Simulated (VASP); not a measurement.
# NaAl15HO24 (a cell with a defect) in VASP: notebook

Runs on NaAl15HO24 (a cell with a defect). Level: PBE. Tasks: single point.

All numbers are computed with VASP 6.6.1; they aren't measurements. Logs are shortened: lines on timing, memory, paths and dates and some standing lists are left out, and cuts for length are marked.

## 1. The cell of the first run

The cell holds a defect, 41 atoms: a = 5.181 Å, b = 10.361 Å, c = 10.361 Å, α = 55.29°, β = 55.29°, γ = 55.29°.

## 2. Single point, PBE

INCAR

```
PREC = Accurate
ENCUT = 520
EDIFF = 1E-6
ISMEAR = -1
SIGMA = 0.01
LREAL = Auto
LASPH = True
NELM = 120
ALGO = Normal
ISIF = 2
LWAVE = False
LCHARG = True
GGA = PE
LELF = True
LVHAR = True
NELECT = 198.0
NBANDS = 124
GGA_COMPAT = False
```

KPOINTS

```
regular mesh
0
Gamma
  1 1 1
```

POSCAR

```
NaAl15HO24
1.0
    2.4039417622      1.3879164235      4.3742070937
   -4.8078835245      2.7758328471      8.7484141875
    0.0000000000     -5.5516656942      8.7484141875
Al Na O H
15 1 24 1
Direct
    0.6813624059      0.3371870410      0.3262714106
    0.1454903657      0.0779836284      0.0753868558
    0.3518505348      0.1777181363      0.1726688617
    0.6456854139      0.3251666606      0.8258139822
    0.8435388545      0.4295488147      0.9306672919
    0.1311629976      0.0650261656      0.5869210981
    0.3669150387      0.1678102277      0.6784351356
    0.6501669586      0.8258060784      0.3251061071
    0.8605974194      0.9233805984      0.4293243232
    0.1426301682      0.5744203283      0.0832702048
    0.3416226953      0.6810385932      0.1783938406
    0.6480018752      0.8209737301      0.8279930389
    0.8505077365      0.9230878334      0.9326070255
    0.1592863546      0.5686981287      0.5755825693
    0.3524197485      0.6706861258      0.6832562519
    0.8649010902      0.4383336196      0.4366421086
    0.4407215410      0.0333661520      0.3774960418
    0.9461651751      0.1266203411      0.2798511285
    0.0773754885      0.3736139644      0.2104894480
    0.7516072135      0.2222872149      0.0275828416
    0.3156693681      0.2592146369      0.4602343567
    0.5601505047      0.4725299720      0.1289059458
    0.4458389042      0.0275593167      0.8783811726
    0.9480932831      0.1244866774      0.7769298840
    0.0564045202      0.3715828462      0.7176754569
    0.7568759844      0.2075767908      0.5358650307
    0.2478876804      0.2768931531      0.9718245443
    0.5056419535      0.4770069938      0.6529760045
    0.4154316040      0.5329373339      0.3765659858
    0.9467086657      0.6547621988      0.2535921446
    0.0560961529      0.8826844855      0.2239175774
    0.7453577847      0.7241521144      0.0307357945
    0.2532648443      0.7795884581      0.4741725698
    0.5556391532      0.9777485351      0.1254671998
    0.4424120131      0.5293857001      0.8826673874
    0.9264356351      0.6273472106      0.7837341853
    0.0533843505      0.8692747809      0.7280284802
    0.7506382690      0.7223992000      0.5294154152
    0.2537777633      0.7851252892      0.9658491048
    0.5551516394      0.9644970528      0.6306516032
    0.4235448959      0.2025463667      0.3810050911
```

Potentials or basis: VASP PAW PBE potentials, release 64 (Al, Na_pv, O, H).

Run with:

```
cat potpaw_PBE.64/Al/POTCAR potpaw_PBE.64/Na_pv/POTCAR potpaw_PBE.64/O/POTCAR potpaw_PBE.64/H/POTCAR > POTCAR
mpirun -np 1 vasp_gam > vasp.out
```

OUTCAR:

```text
PREC = Accurate
   ENCUT = 520
   EDIFF = 1E-6
   ISMEAR = -1
   LREAL = Auto
   LASPH = True
   NELM = 120
   ISIF = 2
   GGA = PE
   NELECT = 198.0

 ion  position               nearest neighbor table
   1  0.681  0.337  0.326-  19 1.83  29 1.87  21 1.91  26 1.93  22 1.93  18 1.98  41 2.10  16 2.65
                             3 2.74  11 2.80   7 2.87  10 3.30   5 3.31
   2  0.145  0.078  0.075-  31 1.84  20 1.86  23 1.88  27 1.94  18 1.99  34 2.00   3 2.63   5 2.82
                            13 2.82   9 2.83  11 3.25   7 3.25   3 3.26
   3  0.352  0.178  0.173-  19 1.81  20 1.87  17 1.91  34 1.93  18 1.97  27 1.97   2 2.63   1 2.74
                             4 2.78   8 2.83   2 3.26  10 3.27   6 3.36
   4  0.646  0.325  0.826-  28 1.78  27 1.88  24 1.90  25 1.96  20 1.98  35 2.03   5 2.70  15 2.77
                             3 2.78   7 2.89   5 3.27  13 3.28
   5  0.844  0.430  0.931-  36 1.85  22 1.85  27 1.88  35 1.94  20 2.00  25 2.10   4 2.70  10 2.81
                             2 2.82  14 2.84  12 3.20   4 3.27   1 3.31
   6  0.131  0.065  0.587-  26 1.80  37 1.82  17 1.91  24 1.94  40 2.03  41 2.05  21 2.11   7 2.73
                            13 2.76   9 2.91  16 2.97   7 3.13  15 3.21   3 3.36
   7  0.367  0.168  0.678-  26 1.81  23 1.85  25 1.89  40 1.98  24 2.00  21 2.01   6 2.73  12 2.78
                             1 2.87   4 2.89   6 3.13   2 3.25  14 3.27
   8  0.650  0.826  0.325-  30 1.77  33 1.87  34 1.89  38 1.98  31 2.02  17 2.02   9 2.69  11 2.77
                             3 2.83  15 2.87  13 3.22   9 3.23
   9  0.861  0.923  0.429-  33 1.85  40 1.88  18 1.90  31 1.95  38 1.99  17 2.03   8 2.69   2 2.83
                            14 2.84   6 2.91   8 3.23  12 3.25
  10  0.143  0.574  0.083-  19 1.83  30 1.87  35 1.89  32 1.90  22 2.00  39 2.05  11 2.64  13 2.80
                             5 2.81  16 2.81   3 3.27  15 3.28  11 3.28   1 3.30
  11  0.342  0.681  0.178-  29 1.83  30 1.86  32 1.89  31 1.89  22 2.01  39 2.02  10 2.64   8 2.77
                             1 2.80  12 2.80  14 3.25   2 3.25  10 3.28
  12  0.648  0.821  0.828-  39 1.81  36 1.82  40 1.86  37 1.97  32 1.98  23 2.01  13 2.69   7 2.78
                            11 2.80  15 2.82   5 3.20   9 3.25  13 3.25
  13  0.851  0.923  0.933-  39 1.84  34 1.86  24 1.91  32 1.96  23 1.99  37 2.01  12 2.69   6 2.76
                            10 2.80   2 2.82   8 3.22  12 3.25   4 3.28
  14  0.159  0.569  0.576-  29 1.83  25 1.88  28 1.90  38 1.92  33 2.03  36 2.04  15 2.68  16 2.80
                             9 2.84   5 2.84  11 3.25   7 3.27  15 3.29
  15  0.352  0.671  0.683-  28 1.84  37 1.87  35 1.87  38 1.90  33 2.01  36 2.03  14 2.68   4 2.77
                            12 2.82   8 2.87   6 3.21  10 3.28  14 3.29
  16  0.865  0.438  0.437-  28 2.02  30 2.03  21 2.04  29 2.26  26 2.27  19 2.27   1 2.65  14 2.80
                            10 2.81   6 2.97
  17  0.441  0.033  0.377-   6 1.91   3 1.91   8 2.02   9 2.03
  18  0.946  0.127  0.280-   9 1.90   3 1.97   1 1.98   2 1.99
  19  0.077  0.374  0.210-   3 1.81  10 1.83   1 1.83  16 2.27
  20  0.752  0.222  0.028-   2 1.86   3 1.87   4 1.98   5 2.00
  21  0.316  0.259  0.460-  41 0.99   1 1.91   7 2.01  16 2.04   6 2.11
  22  0.560  0.473  0.129-   5 1.85   1 1.93  10 2.00  11 2.01
  23  0.446  0.028  0.878-   7 1.85   2 1.88  13 1.99  12 2.01
  24  0.948  0.124  0.777-   4 1.90  13 1.91   6 1.94   7 2.00
  25  0.056  0.372  0.718-  14 1.88   7 1.89   4 1.96   5 2.10
  26  0.757  0.208  0.536-   6 1.80   7 1.81   1 1.93  16 2.27
  27  0.248  0.277  0.972-   4 1.88   5 1.88   2 1.94   3 1.97
[... 11 lines left out ...]
  39  0.254  0.785  0.966-  12 1.81  13 1.84  11 2.02  10 2.05
  40  0.555  0.964  0.631-  12 1.86   9 1.88   7 1.98   6 2.03
  41  0.424  0.203  0.381-  21 0.99   6 2.05   1 2.10

  LATTYP: Found a base centered monoclinic cell.
 ALAT       =    14.1357249094
 B/A-ratio  =     0.6802457681
 C/A-ratio  =     0.3664920514
 COS(beta)  =    -0.1016821369

  Lattice vectors:

[... 44 lines left out ...]
   TEBEG  =    0.0;   TEEND  =   0.0 temperature during run
   PSTRESS=    0.0 pullay stress
   NELECT =     198.0000    total number of electrons
   NUPDOWN=      -1.0000    fix difference up-down
   EMIN   =  10.00;   EMAX   =-10.00  energy-range for DOS
   EFERMI =   0.00;   METHOD = LEGACY
   ISMEAR =    -1;   SIGMA  =   0.01  broadening in eV -4-tet -1-fermi 0-gaus
   EFERMI_NEDOS =   21; number of points for ismear=-14 and -15
   IALGO  =     38    algorithm
   IMIX   =      4    mixing-type and parameters
     AMIX     =   0.40;   BMIX     =  1.00
     AMIX_MAG =   1.60;   BMIX_MAG =  1.00
  volume/ion in A,a.u.               =       8.54        57.65
  Fermi-wavevector in a.u.,A,eV,Ry     =   1.353622  2.557974 24.929839  1.832291
  Thomas-Fermi vector in A             =   2.480862
   LORBIT       =      0    0 simple, 1 ext, 2 COOP (PROOUT), +10 PAW based schemes
   GGA     = PE    functional components
   LHFCALC =     F    Hartree Fock is set to
   AEXX    =    0.0000 exact exchange contribution
   IVDW    =     0    specifies the selected vdW correction
   LEPSILON=     F    determine dielectric tensor
   LRPA    =     F    only Hartree local field effects (RPA)
 non-spin polarized calculation
  energy-cutoff  :      520.00
  volume of cell :      350.27
 maximum number of plane-waves:      4692
 NGX is ok and might be reduce to    40
   NGX = 19   NGY = 39   NGZ = 39

 number of electron     198.0000002 magnetization

 Free energy of the ion-electron system (eV)
  ---------------------------------------------------
  ext. energy  EPLUGINS =         0.00000000
  ---------------------------------------------------
  free energy    TOTEN  =      -285.03828696 eV

  energy without entropy =     -285.03828696  energy(sigma->0) =     -285.03828696

 E-fermi :   6.4732     XC(G=0): -11.5523

 val. band max:        6.1507119947   @ k =   0.0000   0.0000   0.0000
 cond. band min:      11.5628820338   @ k =   0.0000   0.0000   0.0000
 fundamental gap:      5.4121700391
 Fermi energy:         6.4732459833

 k-point     1 :       0.0000    0.0000    0.0000
  band No.  band energies     occupation
      1     -14.2893      2.00000
      2     -13.9410      2.00000
      3     -13.8846      2.00000
      4     -13.6300      2.00000
      5     -13.0250      2.00000
      6     -12.5170      2.00000
[... 103 lines left out ...]
    110      15.1965      0.00000
    111      15.4104      0.00000
 [bands above 111 left out]

------------------------ aborting loop because EDIFF is reached ----------------------------------------

  FORCE on cell =-STRESS in cart. coord.  units (eV):
  Direction    XX          YY          ZZ          XY          YZ          ZX
  --------------------------------------------------------------------------------------
  -------------------------------------------------------------------------------------
  Total       24.8051207     32.0973855     23.9364473     -4.7806304      2.9845678      0.3872631
  in kB      113.4629544    146.8190473    109.4894904    -21.8674385     13.6519343      1.7714088
  external PRESSURE =     123.2571640 kB  Pullay stress =       0.0000000 kB

 VOLUME and BASIS-vectors are now :
 -----------------------------------------------------------------------------
  energy-cutoff  :      520.00
  volume of cell :      350.27
      direct lattice vectors                 reciprocal lattice vectors
     2.403941762  1.387916424  4.374207094     0.207991728  0.120084080  0.076204287
    -4.807883525  2.775832847  8.748414187    -0.103995864  0.060042040  0.038102144
     0.000000000 -5.551665694  8.748414187    -0.000000000 -0.120084080  0.038102144

 POSITION                                       TOTAL-FORCE (eV/Angst)
 -----------------------------------------------------------------------------------
      0.01680      0.07030      8.78463        -0.005836     -0.022375     -0.044638
     -0.02519     -0.00012      1.97815        -0.099223      0.063141     -0.043753
     -0.00862      0.02306      4.60440        -0.016073      0.086725      0.048347
     -0.01117     -2.78588     12.89362         0.003070     -0.046964     -0.037272
     -0.03740     -2.80364     15.58955         0.058193     -0.044358      0.026897
      0.00267     -2.89584      6.27724        -0.045511      0.037166     -0.009136
[... 33 lines left out ...]
     -3.30264     -0.05338     16.38337        -0.195632      0.409294     -0.071937
      0.04436     -0.96513      6.95782        -0.094312      0.030051     -0.037590
 -----------------------------------------------------------------------------------
    total drift:                               -0.001585      0.002030      0.003564

  FREE ENERGIE OF THE ION-ELECTRON SYSTEM (eV)
  ---------------------------------------------------
  free  energy   TOTEN  =      -285.0382869601 eV

  energy  without entropy=     -285.0382869601  energy(sigma->0) =     -285.03828696
```

Run time: 3.3 min. Hardware: 1 thread of Intel Xeon Platinum 8488C (Sapphire Rapids), shared host; peak memory 0.55 GiB.

Results:

- Free energy: -285.0383 eV
- Largest force: 0.811 eV/Å

Forces on the atoms (eV/Å):
```
Al  -0.006 -0.022 -0.045
Al  -0.099  0.063 -0.044
Al  -0.016  0.087  0.048
Al   0.003 -0.047 -0.037
Al   0.058 -0.044  0.027
Al  -0.046  0.037 -0.009
Al  -0.066  0.036  0.032
Al  -0.031 -0.127 -0.020
Al   0.098 -0.045  0.042
Al  -0.037  0.023 -0.038
Al   0.057  0.059  0.083
Al  -0.010 -0.076 -0.041
Al   0.083 -0.049  0.049
Al  -0.040  0.043 -0.004
Al   0.027  0.089  0.014
Na   0.063 -0.067 -0.039
O    0.235 -0.430  0.059
O   -0.230  0.422  0.017
O    0.339 -0.395 -0.109
O    0.373 -0.684 -0.006
O   -0.024  0.639 -0.001
O   -0.268  0.395 -0.013
O    0.220 -0.388  0.048
O   -0.214  0.394  0.017
O    0.337 -0.393 -0.118
O    0.187 -0.561  0.091
O   -0.368  0.648  0.005
O   -0.433  0.300  0.090
O    0.046 -0.170  0.008
O   -0.107  0.191  0.026
O    0.213 -0.415 -0.018
O    0.350 -0.632  0.018
O   -0.453  0.673  0.005
O   -0.211  0.395 -0.036
O    0.235 -0.364  0.035
O   -0.209  0.373  0.018
O    0.231 -0.403 -0.026
O    0.385 -0.643 -0.012
O   -0.384  0.649 -0.007
O   -0.196  0.409 -0.072
H   -0.094  0.030 -0.038
```

Levels at points of the mesh, in eV from the Fermi level:
| k point | band 97 | band 98 | band 99 | band 100 | band 101 | band 102 |
| --- | --- | --- | --- | --- | --- | --- |
| (0.00, 0.00, 0.00) | -0.63 | -0.54 | -0.32 | 5.09 | 7.96 | 8.13 |

Caveat: the k points lie up to 1.22 Å⁻¹ apart; the cell carries a net charge on a neutralising background, which shifts energy and pressure; the cell is charged against a uniform background, so pressure and absolute levels hang on convention.

[end of part 1 of 2]
